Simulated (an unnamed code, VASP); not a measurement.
# TiS2 in two plane-wave programs

Aim: how closely do two programs agree when they are given the same cell, functional and k mesh? The two relaxations start from unlike cells of this crystal (the structure described is the unnamed code's start), so only their ends are compared.

Calculated with the unnamed code; plane waves, with VASP 6.6.1 beside it; LDA.

### Step 1. The structure

The structure is trigonal, space group P-3m1 (No. 164). The conventional cell has a = 3.351 Å, b = 3.351 Å, c = 5.637 Å, α = 90.00°, β = 90.00°, γ = 120.00°. Nearest to Ti lie 6 S at 2.40 Å. Nearest to S lie 3 Ti at 2.40 Å. Farther neighbours and most contacts between anions are not listed.

### Step 2. The unnamed code: relaxation of cell and atoms, LDA

The unnamed code runs on its PAW soft_1 files.

The relaxed volume is the usual yardstick between codes: in a stiff, nearly cubic crystal its relative difference is about their pressure difference at one cell divided by the bulk modulus.

input.yaml reads:

```yaml
crystal:
  lattice:
    - [3.3514608295, 0.0, 0.0]
    - [-1.6757304148, 2.9024502181, 0.0]
    - [0.0, 0.0, 5.6374626744]
  atoms:
    - { symbol: Ti, position: [0.0, 0.0, 0.0] }
    - { symbol: S, position: [0.3333333333, 0.6666666667, 0.2526196678] }
    - { symbol: S, position: [0.6666666667, 0.3333333333, 0.7473803322] }
kpoints:
  mp_grid: { grid: [15, 15, 8] }
hamiltonian:
  xc: lda
  pseudopotentials: { kind: paw, paw: { folder: soft_1 }, xc_functional: pbe }
scf:
  occupations: { method: methfessel_paxton, width: 0.2 }
output:
  forces: true
  stress: true
  eigenvalues: true
relax:
  adjacent_minimum: "off"
  f_tol: 0.001
  max_steps: 60
  cell: { stress_tol: 0.01 }
```

Launch:

```console
dft run input.yaml --threads 4 --pin off --max-ram 16384MiB --backend cpu --events-out ev --progress --plain --runs-dir out
```

Numbers of over 12 decimals in the logs are rounded to 6 here.

Output:

```text
Engine: dft, aarch64-unknown-linux-gnu
Pseudopotentials: kind: paw
Pseudopotential: Ti, paw, valence charge 12, recommended cutoff 420 eV (normal), soft_1/Ti.paw
Pseudopotential: S, paw, valence charge 6, recommended cutoff 420 eV (normal), soft_1/S.paw
Functional definition: SPW92
  exchange = slater_x
  correlation = pw_c
Crystal: 3 atoms, lattice volume = 54.838 Å³
Basis set: ecut = 420 eV, 1099 PW (Γ)
Bands: 16, of which v1, the nominal top of the filled ones, is band 12 counted from 1 (11 counted from 0)
Symmetry: 12 space group operations
Space group: P-3m1 (ITA 164), of the structure as read, at distance tolerance 3.8e-5 Å
k-points: 192 of 1800
Non-local potential: Ti, projectors of the file, l = 0: 3, l = 1: 2, l = 2: 3, l = 3: 1
Non-local potential: S, projectors of the file, l = 0: 2, l = 1: 2, l = 2: 1
PAW form: soft (Blöchl's): semilocal exchange-correlation on the pseudo side does not see the compensation charge
PAW frozen core: Ti, regenerated for the run's functional, and the local potential with it (the file was generated under x = pbe(κ = 0.804, μ = 0.219515), c = pbe(β = 0.066725))
PAW frozen core: S, regenerated for the run's functional, and the local potential with it (the file was generated under x = pbe(κ = 0.804, μ = 0.219515), c = pbe(β = 0.066725))
PAW one-centre angular grid: Ti, 590 points (default); XC on 64 Gauss nodes
PAW one-centre angular grid: S, 110 points (default); XC on 64 Gauss nodes
Initial density: superposition of atomic densities (chi_scale 0.1, normalization cell, long waves kept (reshape's long-wave potential 0.06 eV rms))
Initial wavefunctions: pseudopotential atomic-orbital guess
Functional: x = slater, c = lda
SCF iter   1: F=—  HF=-4195.561860 eV  |F-HF|=—  |Δ(HF+E_count)|=         —  Δρ=9.93e-2  dr2=1.69e1  ethr=3.10e-3  ⟨swp⟩=5.5  Hψ=16624  notcnv=0
preconditioner: auto → Kerker (q_TF=auto, 2.377 Å⁻¹)  [metal: Δε(μ)=0.009 eV  Ē_g=6.485 eV  σ=0.200 eV  W_gap=0.04  n_scr=10 (ndim 8)  ℏωp=20.1 eV  f_vac=0.000  D(μ)=1.49/eV (n_scr^D=8)]
SCF iter   2: F=—  HF=-4194.279991 eV  |F-HF|=—  |Δ(HF+E_count)|=    1.28e0  S|Δr|=    0.00e0  Δρ=5.20e-2  dr2=5.70e0  ethr=3.10e-3  ⟨swp⟩=2.7  Hψ=5642  notcnv=0
SCF iter   3: F=—  HF=-4193.519488 eV  |F-HF|=—  |Δ(HF+E_count)|=   7.61e-1  S|Δr|=    0.00e0  Δρ=1.07e-2  dr2=2.20e-1  ethr=3.10e-3  ⟨swp⟩=3.1  Hψ=5319  notcnv=0  defer=1
SCF iter   4: F=—  HF=-4193.479740 eV  |F-HF|=—  |Δ(HF+E_count)|=   3.97e-2  S|Δr|=    0.00e0  Δρ=3.82e-3  dr2=1.22e-2  ethr=9.18e-4  ⟨swp⟩=1.3  Hψ=4608  notcnv=0
SCF iter   5: F=—  HF=-4193.477334 eV  |F-HF|=—  |Δ(HF+E_count)|=   2.41e-3  S|Δr|=    0.00e0  Δρ=1.63e-3  dr2=2.21e-3  ethr=5.09e-5  ⟨swp⟩=2.0  Hψ=4225  notcnv=0
SCF iter   6: F=—  HF=-4193.477140 eV  |F-HF|=—  |Δ(HF+E_count)|=   1.94e-4  S|Δr|=    0.00e0  Δρ=5.27e-4  dr2=2.01e-4  ethr=9.21e-6  ⟨swp⟩=2.1  Hψ=4065  notcnv=0
SCF iter   7: F=—  HF=-4193.477111 eV  |F-HF|=—  |Δ(HF+E_count)|=   2.89e-5  S|Δr|=    0.00e0  Δρ=9.03e-5  dr2=7.10e-6  ethr=8.38e-7  ⟨swp⟩=2.8  Hψ=5582  notcnv=0
SCF iter   8: F=—  HF=-4193.477111 eV  |F-HF|=—  |Δ(HF+E_count)|=   6.66e-7  S|Δr|=    0.00e0  Δρ=1.60e-5  dr2=1.85e-7  ethr=2.96e-8  ⟨swp⟩=2.3  Hψ=4094  notcnv=0
SCF iter   9: F=-4193.477111 eV  HF=-4193.477111 eV  |F-HF|=2.58e-8  |Δ(HF+E_count)|=   2.23e-8  S|Δr|=    0.00e0  Δρ=6.55e-6  dr2=3.38e-8  ethr=4.17e-10  ⟨swp⟩=6.8  Hψ=14964  notcnv=0
SCF 1 converged in 9 iterations: F = -4193.477111 eV  dr2 = 3.38e-8
  greatest PAW one-centre occupation: 0.998 electrons in one spin orbital (limit 2), on the Ti atom at site 0 (counted from 0), in its partial waves of l = 0
relax step   1: F+E_penalty+E_count = -4193.47711083 eV  Δ(F+E_penalty+E_count) = +0.000e0 eV  max|allowed force component| = 1.666e-1 eV/Å  Δτ_max = 0.0000 Å  P = -2.907 GPa  Ω = 54.838 Å³  (9 SCF iters, dr2 threshold 1.00e-7 eV, accepted)
[...]
relax step   3: F+E_penalty+E_count = -4193.49971036 eV  Δ(F+E_penalty+E_count) = -2.814e-3 eV  max|allowed force component| = 3.238e-2 eV/Å  Δτ_max = 0.0272 Å  P = +0.091 GPa  Ω = 52.004 Å³  energy of the carried Pulay correction = +7.775e-4 eV  (6 SCF iters, dr2 threshold 3.00e-7 eV, accepted)
[...]
relax step   4: F+E_penalty+E_count = -4193.49998713 eV  Δ(F+E_penalty+E_count) = -2.768e-4 eV  max|allowed force component| = 1.847e-3 eV/Å  Δτ_max = 0.0068 Å  P = +0.013 GPa  Ω = 51.831 Å³  energy of the carried Pulay correction = +8.263e-4 eV  (5 SCF iters, dr2 threshold 6.55e-8 eV, accepted)
[...]
relax step   5: F+E_penalty+E_count = -4193.49998635 eV  Δ(F+E_penalty+E_count) = +7.802e-7 eV  max|allowed force component| = 1.698e-4 eV/Å  Δτ_max = 0.0001 Å  P = -0.001 GPa  Ω = 51.834 Å³  energy of the carried Pulay correction = +8.253e-4 eV  (4 SCF iters, dr2 threshold 6.45e-10 eV, accepted)
[...]
relax step   6: F+E_penalty+E_count = -4193.49919344 eV  Δ(F+E_penalty+E_count) = +7.929e-4 eV  max|allowed force component| = 1.326e-4 eV/Å  Δτ_max = 0.0000 Å  P = -0.002 GPa  Ω = 51.834 Å³  stress off target by 6.31e-3 GPa  SCF on the basis re-selected at this cell (its energy is not comparable with the rows above)  (7 SCF iters)
basis re-selected at this cell: Δ(F+E_penalty+E_count) = +7.929e-4 eV, ΔP = -0.001 GPa vs the last step (what re-selecting the basis moved, of the pressure what is left beyond the Pulay correction that the steps carried, after the strain that the cell walked since its last selection, with what the two solves' SCF thresholds leave and, on support functions, any second-order correction that the steps lacked; it is no m [...]
SCF converged after 7 iterations
Stability not checked: this state was not tested for a lower state beside it, because cold or Methfessel-Paxton smearing, or corrected tetrahedra, fill the levels in a way that the test cannot read (fill_not_monotonic; see scf.lower_state_search)
Free energy (F): -4193.499193 eV
Harris-Foulkes:  -4193.499193 eV  (|F-HF|=1.82e-12)
Internal energy: -4193.501067 eV  (E = F + TS)
E sigma→0 (E₀):  -4193.499662 eV
Entropy (-TS):   0.001874 eV (0.625 meV/atom)
Fermi energy:    8.939122 eV
--- Per-component energies (eV) ---
  E_band       = -184.790011
  E_kinetic    = 493.720587
  E_local      = -1513.857905  (includes V_loc(G=0)·N_el)
  E_nonlocal   = 135.194153
  E_hartree    = 603.344937
  E_xc         = -292.976666
  E_vxc        = -312.791769  (∫ρ·V_xc dr)
  E_paw        = -2146.739172  (= ΣΔE_a)
  E_vpaw       = -193.744881  (= ΣTr[D̂ρ^β])
  E_aug_tail   = -0.000076  (compensation charges beyond the density's cutoff)
  E_ewald      = -1472.819272
  E_core_change = 0.632346  (= ΣΔE_core)
  E_smearing   = 0.001874  (= −TS)
  E_closure    = 0.000000  (closes the sum)
  Σ components = -4193.499193   (vs F -4193.499193, Δ=0.00e0)
--- Forces (eV/Å), atoms counted from 1 ---
  atom   1  Ti     0.00000000    -0.00000000     0.00000000
  atom   2  S     -0.00000000    -0.00000000    -0.00013258
  atom   3  S      0.00000000     0.00000000     0.00013258
  max |Σ_I F_I| component: 9.25e-18 eV/Å
--- Stress (GPa, compression-positive) ---
       -0.000285      -0.000000      -0.000000
       -0.000000      -0.000285       0.000000
       -0.000000       0.000000      -0.006307
  P = ⅓ Tr σ = -0.0023 GPa (-0.023 kbar)
--- Band table (eV; the first three rows and the last of 192) ---
  k-point 0: bands = [... 8 lower, 6.1676, 9.2560, 9.2574, 9.2574, 9.5131, 9.5131, 9.7909, 12.5791]
  k-point 1: bands = [... 8 lower, 6.1779, 8.6771, 9.2096, 9.2096, 9.5098, 9.5098, 10.1366, 12.6536]
  k-point 2: bands = [... 8 lower, 6.2033, 7.7426, 9.1014, 9.1014, 9.4987, 9.4987, 10.4462, 12.8330]
  k-point 191: bands = [... 8 lower, 5.0306, 5.5184, 6.7223, 6.7223, 10.3337, 10.4867, 10.4867, 13.0865]
--- Relaxed structure (5 steps of the walk, 5 accepted, 1 SCFs on fresh bases) ---
  F+E_penalty+E_count = -4193.49919344 eV   max|allowed force component| = 1.326e-4 eV/Å   (the final SCF, on the basis selected at the relaxed cell)
  cell:  # Å, volume = 51.8344 Å³
    - [3.314799, 2.8551657468758204e-11, 0]
    - [-1.657399, 2.870700, 0]
    - [0, 0, 5.447195]
  atoms:
    - { symbol: Ti, position: [0, 0, 0] }
    - { symbol: S, position: [0.333333, 0.666667, 0.260944] }
    - { symbol: S, position: [0.666667, 0.333333, 0.739056] }
```

Wall time 15 s (4 threads of Arm Neoverse V1, shared host); peak memory 0.48 GiB.

Reading the cycles: dr2 is the Hartree energy of the density residual (eV), the measure of convergence; HF is the Harris–Foulkes estimate of the energy, which meets the free energy F at convergence.

### Step 3. VASP: relaxation of cell and atoms, LDA

Its own start cell and the same functional (in two slightly different forms), mesh and smearing now go to VASP, with its own data sets.

Lines of VASP's logs that name or quote its potential files are left out.

INCAR reads:

```
SYSTEM = TiS2
PREC = Accurate
ENCUT = 500
EDIFF = 1E-07
NELM = 120
ISMEAR = 1
SIGMA = 0.2
LREAL = .FALSE.
ALGO = Normal
GGA = CA
NBANDS = 18
LASPH = .TRUE.
LORBIT = 11
LWAVE = .FALSE.
LCHARG = .FALSE.
ISIF = 3
IBRION = 2
NSW = 80
EDIFFG = -0.005
GGA_COMPAT = .FALSE.
NELMIN = 4
KPAR = 2
```

POSCAR reads:

```
TiS2
1.0
    3.3140290726     -0.0000000065      0.0000000000
   -1.6570140475      2.8700330156      0.0000000000
    0.0000000000      0.0000000000      5.4460506434
Ti S
1 2
Direct
    0.0000000000      0.0000000000      0.0000000000
    0.3333332913      0.6666667815      0.2612932855
    0.6666664103      0.3333332185      0.7387067145
```

KPOINTS reads:

```
Automatic mesh
0
Gamma
15 15 8
0 0 0
```

The projector-augmented-wave data sets are Ti_sv and S (LDA family, release 64).

Launch:

```console
mpirun -np 2 vasp_std
```

Output:

```text
[banner, memory and clock lines left out]
running    2 mpi-ranks, on    1 nodes
 distrk:  each k-point on    1 cores,    2 groups
 distr:  one band on    1 cores,    1 groups

 POSCAR found type information on POSCAR TiS
 POSCAR found :  2 types and       3 ions
 LDA part: xc-table for (Slater(with rela. corr.)+CA(PZ))
 , standard interpolation
 POSCAR, INCAR and KPOINTS ok, starting setup
 FFT: planning ... GRIDC
 FFT: planning ... GRID_SOFT
 FFT: planning ... GRID
 WAVECAR not read
 entering main loop
       N       E                     dE             d eps       ncg     rms          rms(c)
DAV:   1     0.203062538482E+03    0.20306E+03   -0.11585E+04  6912   0.132E+03
DAV:   2    -0.513832901652E+01   -0.20820E+03   -0.20286E+03  7272   0.349E+02
DAV:   3    -0.245984358499E+02   -0.19460E+02   -0.18975E+02  9964   0.100E+02
DAV:   4    -0.253347724717E+02   -0.73634E+00   -0.73454E+00  8958   0.183E+01
DAV:   5    -0.253587941965E+02   -0.24022E-01   -0.24014E-01 10228   0.312E+00    0.152E+01
DAV:   6    -0.231524624856E+02    0.22063E+01   -0.29605E+01  8620   0.460E+01    0.106E+01
DAV:   7    -0.222866239137E+02    0.86584E+00   -0.15708E+01  8898   0.300E+01    0.613E+00
DAV:   8    -0.220713461344E+02    0.21528E+00   -0.25570E+00  8206   0.131E+01    0.231E+00
DAV:   9    -0.220283446772E+02    0.43001E-01   -0.31996E-01  8458   0.476E+00    0.581E-01
DAV:  10    -0.220283057313E+02    0.38946E-04   -0.15143E-02  8018   0.106E+00    0.300E-01
DAV:  11    -0.220292929965E+02   -0.98727E-03   -0.78472E-03 10094   0.637E-01    0.287E-01
DAV:  12    -0.220283132134E+02    0.97978E-03   -0.36785E-03  9594   0.430E-01    0.826E-02
DAV:  13    -0.220282997616E+02    0.13452E-04   -0.16032E-04  8252   0.106E-01    0.407E-02
DAV:  14    -0.220282911859E+02    0.85758E-05   -0.41742E-05  8854   0.396E-02    0.916E-03
DAV:  15    -0.220282910966E+02    0.89313E-07   -0.17851E-06  9730   0.891E-03    0.715E-03
DAV:  16    -0.220282909134E+02    0.18316E-06   -0.55200E-07  8270   0.392E-03    0.993E-04
DAV:  17    -0.220282909091E+02    0.42519E-08   -0.67275E-08  4196   0.152E-03
   1 F= -.22028291E+02 E0= -.22028903E+02  d E =-.220283E+02
 curvature:   0.00 expect dE= 0.000E+00 dE for cont linesearch  0.000E+00
 trial: gam= 0.00000 g(F)=  0.200E-05 g(S)=  0.515E-05 ort = 0.000E+00 (trialstep = 0.100E+01)
 search vector abs. value=  0.715E-05
 bond charge predicted
       N       E                     dE             d eps       ncg     rms          rms(c)
DAV:   1    -0.220283303104E+02   -0.39397E-04   -0.97809E-04  8186   0.376E-01    0.582E-02
DAV:   2    -0.220283252293E+02    0.50811E-05   -0.59676E-04  8204   0.219E-01    0.389E-02
DAV:   3    -0.220282925863E+02    0.32643E-04   -0.23202E-04  8580   0.110E-01    0.135E-02
DAV:   4    -0.220282903292E+02    0.22571E-05   -0.19243E-05  9092   0.387E-02    0.501E-03
DAV:   5    -0.220282906343E+02   -0.30511E-06   -0.13867E-06  8782   0.819E-03    0.315E-03
DAV:   6    -0.220282909335E+02   -0.29918E-06   -0.57151E-07  9616   0.438E-03    0.128E-03
DAV:   7    -0.220282909601E+02   -0.26616E-07   -0.10558E-07  4384   0.182E-03
   2 F= -.22028291E+02 E0= -.22028904E+02  d E =-.509722E-07
 trial-energy change:   -0.000000  1 .order   -0.000001   -0.000007    0.000006
 step:   0.4777(harm=  0.5569)  dis= 0.00010  next Energy=   -22.028293 (dE=-0.163E-05)
 reached required accuracy - stopping structural energy minimisation
```

Hardware: 2 MPI ranks of Intel Xeon Platinum 8375C at 2.90GHz (Ice Lake), shared host.

From OUTCAR (step 3):

```text
ion  position               nearest neighbor table
   1  0.000  0.000  0.000-   3 2.38   2 2.38   2 2.38   3 2.38   2 2.38   3 2.38
   2  0.333  0.667  0.261-   1 2.38   1 2.38   1 2.38
   3  0.667  0.333  0.739-   1 2.38   1 2.38   1 2.38

  LATTYP: Found a hexagonal cell.
 ALAT       =     3.3140290726
 C/A-ratio  =     1.6433321869

 Subroutine GETGRP returns: Found 12 space group operations
 (whereof 12 operations were pure point group operations)

The static configuration has the point symmetry D_3d.

 Found    192 irreducible k-points:

   k-points           NKPTS =    192   k-points in BZ     NKDIM =    192   number of bands    NBANDS=     18

   dimension x,y,z NGX =    24 NGY =   24 NGZ =   40
   dimension x,y,z NGXF=    48 NGYF=   48 NGZF=   80

   ENCUT  =  500.0 eV  36.75 Ry    6.06 a.u.   6.04  6.04  9.93*2*pi/ulx,y,z

   NELECT =      24.0000    total number of electrons

 k-points in reciprocal lattice and weights: Automatic mesh
   0.00000000  0.00000000  0.00000000       0.001
   0.06666667  0.00000000  0.00000000       0.003
   0.13333333  0.00000000  0.00000000       0.003
   0.20000000  0.00000000  0.00000000       0.003
   0.26666667  0.00000000  0.00000000       0.003
   0.33333333  0.00000000  0.00000000       0.003
   0.40000000  0.00000000  0.00000000       0.003
   0.46666667  0.00000000  0.00000000       0.003
   0.06666667  0.06666667  0.00000000       0.003
[...]
0.33333333  0.26666667  0.50000000       0.007
   0.33333333  0.33333333  0.50000000       0.001

 average (electrostatic) potential at core
       1 -74.8920       2 -85.2404       3 -85.2404

 E-fermi :   6.4260

 k-point     1 :       0.0000    0.0000    0.0000
  band No.  band energies     occupation
    ...
      5      -7.7233      2.00000
      6      -5.6327      2.00000
      7       0.4955      2.00000
      8       3.6665      2.00000
      9       3.6665      2.00000
     10       6.7476     -0.04538
     11       6.7513     -0.04371
     12       6.7513     -0.04371
     13       7.0039     -0.00034
     14       7.0039     -0.00034
    ...

 k-point     2 :       0.0667    0.0000    0.0000
  band No.  band energies     occupation
    ...
      7       0.5684      2.00000
      8       3.5538      2.00000
      9       3.6877      2.00000
     10       6.1457      2.06344
     11       6.3619      1.51270
     12       6.7180     -0.05877
     13       7.1311     -0.00001
     14       7.3618     -0.00000
     15       7.4563     -0.00000
     16       9.9570     -0.00000
    ...

 k-point     3 :       0.1333    0.0000    0.0000
  band No.  band energies     occupation
    ...
      7       0.7822      2.00000
      8       3.2737      2.00000
      9       3.7438      2.00000
     10       5.1908      2.00000
     11       5.8929      2.00107
     12       6.5261      0.25946
     13       7.0657     -0.00006
     14       7.7258     -0.00000
     15       7.7376     -0.00000
     16       9.8957     -0.00000
    ...

  Total        0.0104794      0.0104794      0.0090348      0.0000000     -0.0000000      0.0000000
  in kB        0.3242607      0.3242606      0.2795613      0.0000001     -0.0000000      0.0000000
  external PRESSURE =       0.3093609 kB  Pullay stress =       0.0000000 kB

  energy-cutoff  :      500.00
  volume of cell :       51.78
      direct lattice vectors                 reciprocal lattice vectors
     3.313825545 -0.000000007 -0.000000000     0.301766037  0.174224672 -0.000000000
    -1.656912284  2.869856756  0.000000000     0.000000001  0.348449448 -0.000000000
    -0.000000000  0.000000000  5.444556958     0.000000000 -0.000000000  0.183669674

 POSITION                                       TOTAL-FORCE (eV/Angst)
 -----------------------------------------------------------------------------------
      0.00000      0.00000      0.00000         0.000000      0.000000      0.000000
     -0.00000      1.91324      1.42241         0.000000     -0.000000      0.004374
      1.65691      0.95662      4.02215        -0.000000      0.000000     -0.004374
 -----------------------------------------------------------------------------------
    total drift:                                0.000479     -0.000000      0.000000

  FREE ENERGIE OF THE ION-ELECTRON SYSTEM (eV)
  ---------------------------------------------------
  free  energy   TOTEN  =       -22.0282909601 eV

  energy  without entropy=      -22.0301291655  energy(sigma->0) =      -22.02890370

 reached required accuracy - stopping structural energy minimisation

 total charge
# of ion       s       p       d       tot
------------------------------------------
    1        2.199   6.216   1.910  10.325
    2        1.357   2.367   0.000   3.724
    3        1.357   2.367   0.000   3.724
--------------------------------------------------
tot          4.913  10.950   1.910  17.773

[... 3 further parts left out ...]
```

CONTCAR:

```
TiS2
   1.00000000000000
     3.3138255454254137   -0.0000000065338647   -0.0000000000000000
    -1.6569122839723993    2.8698567559784918    0.0000000000000000
    -0.0000000000000000    0.0000000000000000    5.4445569581226367
  Ti              S
     1     2
Direct
     0.0000000000000000    0.0000000000000000    0.0000000000000000
     0.3333332913000007    0.6666667814999983    0.2612529438609303
     0.6666664103000031    0.3333332185000017    0.7387470561390697
```

This run has no spin polarisation, so a moment on Ti, if there is one, isn't seen.

### Step 4. Comparison

Known differences besides the potentials themselves: the two LDA forms differ slightly; the cutoff is 420 eV in the unnamed code and 500 eV in VASP; VASP's log shows a relativistic correction to its local exchange, the unnamed code's none; the unnamed code adds a Pulay correction to the stress that steers its cell, VASP none. Total energies have different zeros and are not compared.

Both answers:

```tsv
quantity	unnamed code	VASP	difference
volume (Å³)	51.83	51.78	+0.11 %
edge a after relaxation, in the typed setting (Å)	3.315	3.314	+0.03 %
edge c after relaxation, in the typed setting (Å)	5.447	5.445	+0.05 %
```

### Step 5. Results

```
difference in volume (relaxation of cell and atoms, LDA) : 0.11 %
```

What this shows: The difference in volume is 0.11 % (relaxation of cell and atoms, LDA), within the 1.2 % picked in this series as the mark of a large difference, as far as the stopping tolerances let one tell. 1 further pair of this series is not shown here. Such differences can come from data sets, numerical settings and the points named under the comparisons, not from the functional's error against experiment.

[Lines on the potential files, build, host, timing and source positions are cut from VASP's logs without a mark.]

[Logs are printed without paths, hosts, clocks, repeated set-up lines and the standing remarks that a program may print on its own settings, such as how far it seeks lower states.]

[Hosts, paths, dates, database ids (printed as entryN), source tags and the programs' standing remarks are cut or masked in the printed files.]

[VASP runs that did not converge can be left out without a line of their own.]
